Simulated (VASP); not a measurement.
# IrOs (P-6m2) in VASP: notebook, part 2 of 2

VASP 6.6.1.

## (3) Single point, r2SCAN

Input file POSCAR:

```
IrOs
1.0
    2.7347045778      0.0000000000      0.0000000000
   -1.3673522889      2.3683236363      0.0000000000
    0.0000000000      0.0000000000      4.3557035772
Os Ir
1 1
Direct
    0.3333333333      0.6666666667      0.0000000000
    0.6666666667      0.3333333333      0.5000000000
```

Input file INCAR.step1:

```
  ALGO = Normal
  EDIFF = 1E-4
  ENCUT = 520
  GGA = PE
  ISMEAR = 0
  LASPH = T
  LCHARG = F
  LREAL = F
  LWAVE = T
  NBANDS = 16
  NELM = 80
  PREC = Accurate
  SIGMA = 0.1
```

Input file INCAR.step2:

```
  ALGO = Normal
  EDIFF = 1E-6
  ENCUT = 520
  ISIF = 2
  ISMEAR = 0
  ISTART = 1
  LASPH = T
  LCHARG = F
  LMIXTAU = T
  LREAL = F
  LWAVE = F
  METAGGA = R2SCAN
  NBANDS = 16
  NELM = 80
  PREC = Accurate
  SIGMA = 0.1
```

Input file KPOINTS:

```
k-points
0
Gamma
  18 18 10
```

Potentials or basis: VASP PAW PBE potentials, release 64 (Os, Ir).

Command:

```
> cat potpaw_PBE.64/Os/POTCAR potpaw_PBE.64/Ir/POTCAR > POTCAR
> cp INCAR.step1 INCAR
> mpirun -np 1 vasp_std > vasp.out
> cp INCAR.step2 INCAR
> mpirun -np 1 vasp_std > vasp.out
```

OUTCAR:

```text
EDIFF = 1E-6
   ENCUT = 520
   ISIF = 2
   ISMEAR = 0
   ISTART = 1
   LASPH = T
   LREAL = F
   METAGGA = R2SCAN
   NELM = 80
   PREC = Accurate

 ion  position               nearest neighbor table
   1  0.333  0.667  0.000-   2 2.69   2 2.69   2 2.69   2 2.69   2 2.69   2 2.69
   2  0.667  0.333  0.500-   1 2.69   1 2.69   1 2.69   1 2.69   1 2.69   1 2.69

  LATTYP: Found a hexagonal cell.
 ALAT       =     2.7347045778
 C/A-ratio  =     1.5927510461

  Lattice vectors:

 A1 = (   2.7347045778,   0.0000000000,   0.0000000000)
 A2 = (  -1.3673522889,   2.3683236363,   0.0000000000)
 A3 = (   0.0000000000,   0.0000000000,   4.3557035772)

Analysis of symmetry for initial positions (statically):
=====================================================================
 Subroutine PRICEL returns:
 Original cell was already a primitive cell.

 Routine SETGRP: Setting up the symmetry group for a
 hexagonal supercell.

 Subroutine GETGRP returns: Found 12 space group operations
 (whereof 12 operations were pure point group operations)
 out of a pool of 24 trial point group operations.

The static configuration has the point symmetry D_3h.
[... 160 lines left out ...]

 E-fermi :   9.9388     XC(G=0): -15.3516

 val. band max:        9.9193248585   @ k =   0.2778   0.1111   0.2000
 cond. band min:       9.9434078589   @ k =   0.2778   0.1111   0.3000
 fundamental gap:      0.0240830005
 Fermi energy:         9.9387742768

 k-point     1 :       0.0000    0.0000    0.0000
  band No.  band energies     occupation
      1      -1.7897      2.00000
      2       1.4386      2.00000
      3       5.9785      2.00000
      4       5.9785      2.00000
      5       6.2680      2.00000
      6       7.1528      2.00000
[... 433 lines left out ...]
      3       2.8762      2.00000
      4       5.5502      2.00000
      5       5.7708      2.00000
      6       6.5373      2.00000
[... 8 lines left out ...]
     15      21.6442      0.00000
     16      24.3908      0.00000

 [... further k-points ...]

------------------------ aborting loop because EDIFF is reached ----------------------------------------

  FORCE on cell =-STRESS in cart. coord.  units (eV):
  Direction    XX          YY          ZZ          XY          YZ          ZX
  --------------------------------------------------------------------------------------
  -------------------------------------------------------------------------------------
  Total        0.3093429      0.3093429      0.3441179     -0.0000000      0.0000000      0.0000000
  in kB       17.5687562     17.5687562     19.5437590     -0.0000000      0.0000000      0.0000000
  external PRESSURE =      18.2270904 kB  Pullay stress =       0.0000000 kB

 VOLUME and BASIS-vectors are now :
 -----------------------------------------------------------------------------
  energy-cutoff  :      520.00
  volume of cell :       28.21
      direct lattice vectors                 reciprocal lattice vectors
     2.734704578  0.000000000  0.000000000     0.365670211  0.211119795  0.000000000
    -1.367352289  2.368323636  0.000000000     0.000000000  0.422239590  0.000000000
     0.000000000  0.000000000  4.355703577     0.000000000  0.000000000  0.229584034

 POSITION                                       TOTAL-FORCE (eV/Angst)
 -----------------------------------------------------------------------------------
     -0.00000      1.57888      0.00000        -0.000000      0.000000      0.000000
      1.36735      0.78944      2.17785         0.000000     -0.000000      0.000000
 -----------------------------------------------------------------------------------
    total drift:                               -0.000000      0.000000      0.000000

  FREE ENERGIE OF THE ION-ELECTRON SYSTEM (eV)
  ---------------------------------------------------
  free  energy   TOTEN  =      -105.3004789929 eV

  energy  without entropy=     -105.2946733319  energy(sigma->0) =     -105.29757616
```

OUTCAR.step1:

```text
EDIFF = 1E-4
   ENCUT = 520
   GGA = PE
   ISMEAR = 0
   LASPH = T
[... 677 lines left out ...]
 -----------------------------------------------------------------------------------
     -0.00000      1.57888      0.00000        -0.000000      0.000000      0.000000
      1.36735      0.78944      2.17785         0.000000      0.000000      0.000000
 -----------------------------------------------------------------------------------
    total drift:                                0.000000     -0.000000      0.000000

  FREE ENERGIE OF THE ION-ELECTRON SYSTEM (eV)
  ---------------------------------------------------
  free  energy   TOTEN  =       -20.0290055618 eV

  energy  without entropy=      -20.0228214506  energy(sigma->0) =      -20.02591351
```

Wall time 5.6 min (1 thread of AMD EPYC 7R13, shared host); peak memory 0.21 GiB.

What came out:

```
Free energy            : -105.3005 eV
Pressure               : 1.8 GPa
Band gap on the k mesh : zero (an odd number of electrons rules out a gap without spin polarisation)
```

Caveat: the PAW data sets were made with another functional, which shifts forces and pressure a little; spin-orbit coupling is left out, which moves the levels of the heavy elements.
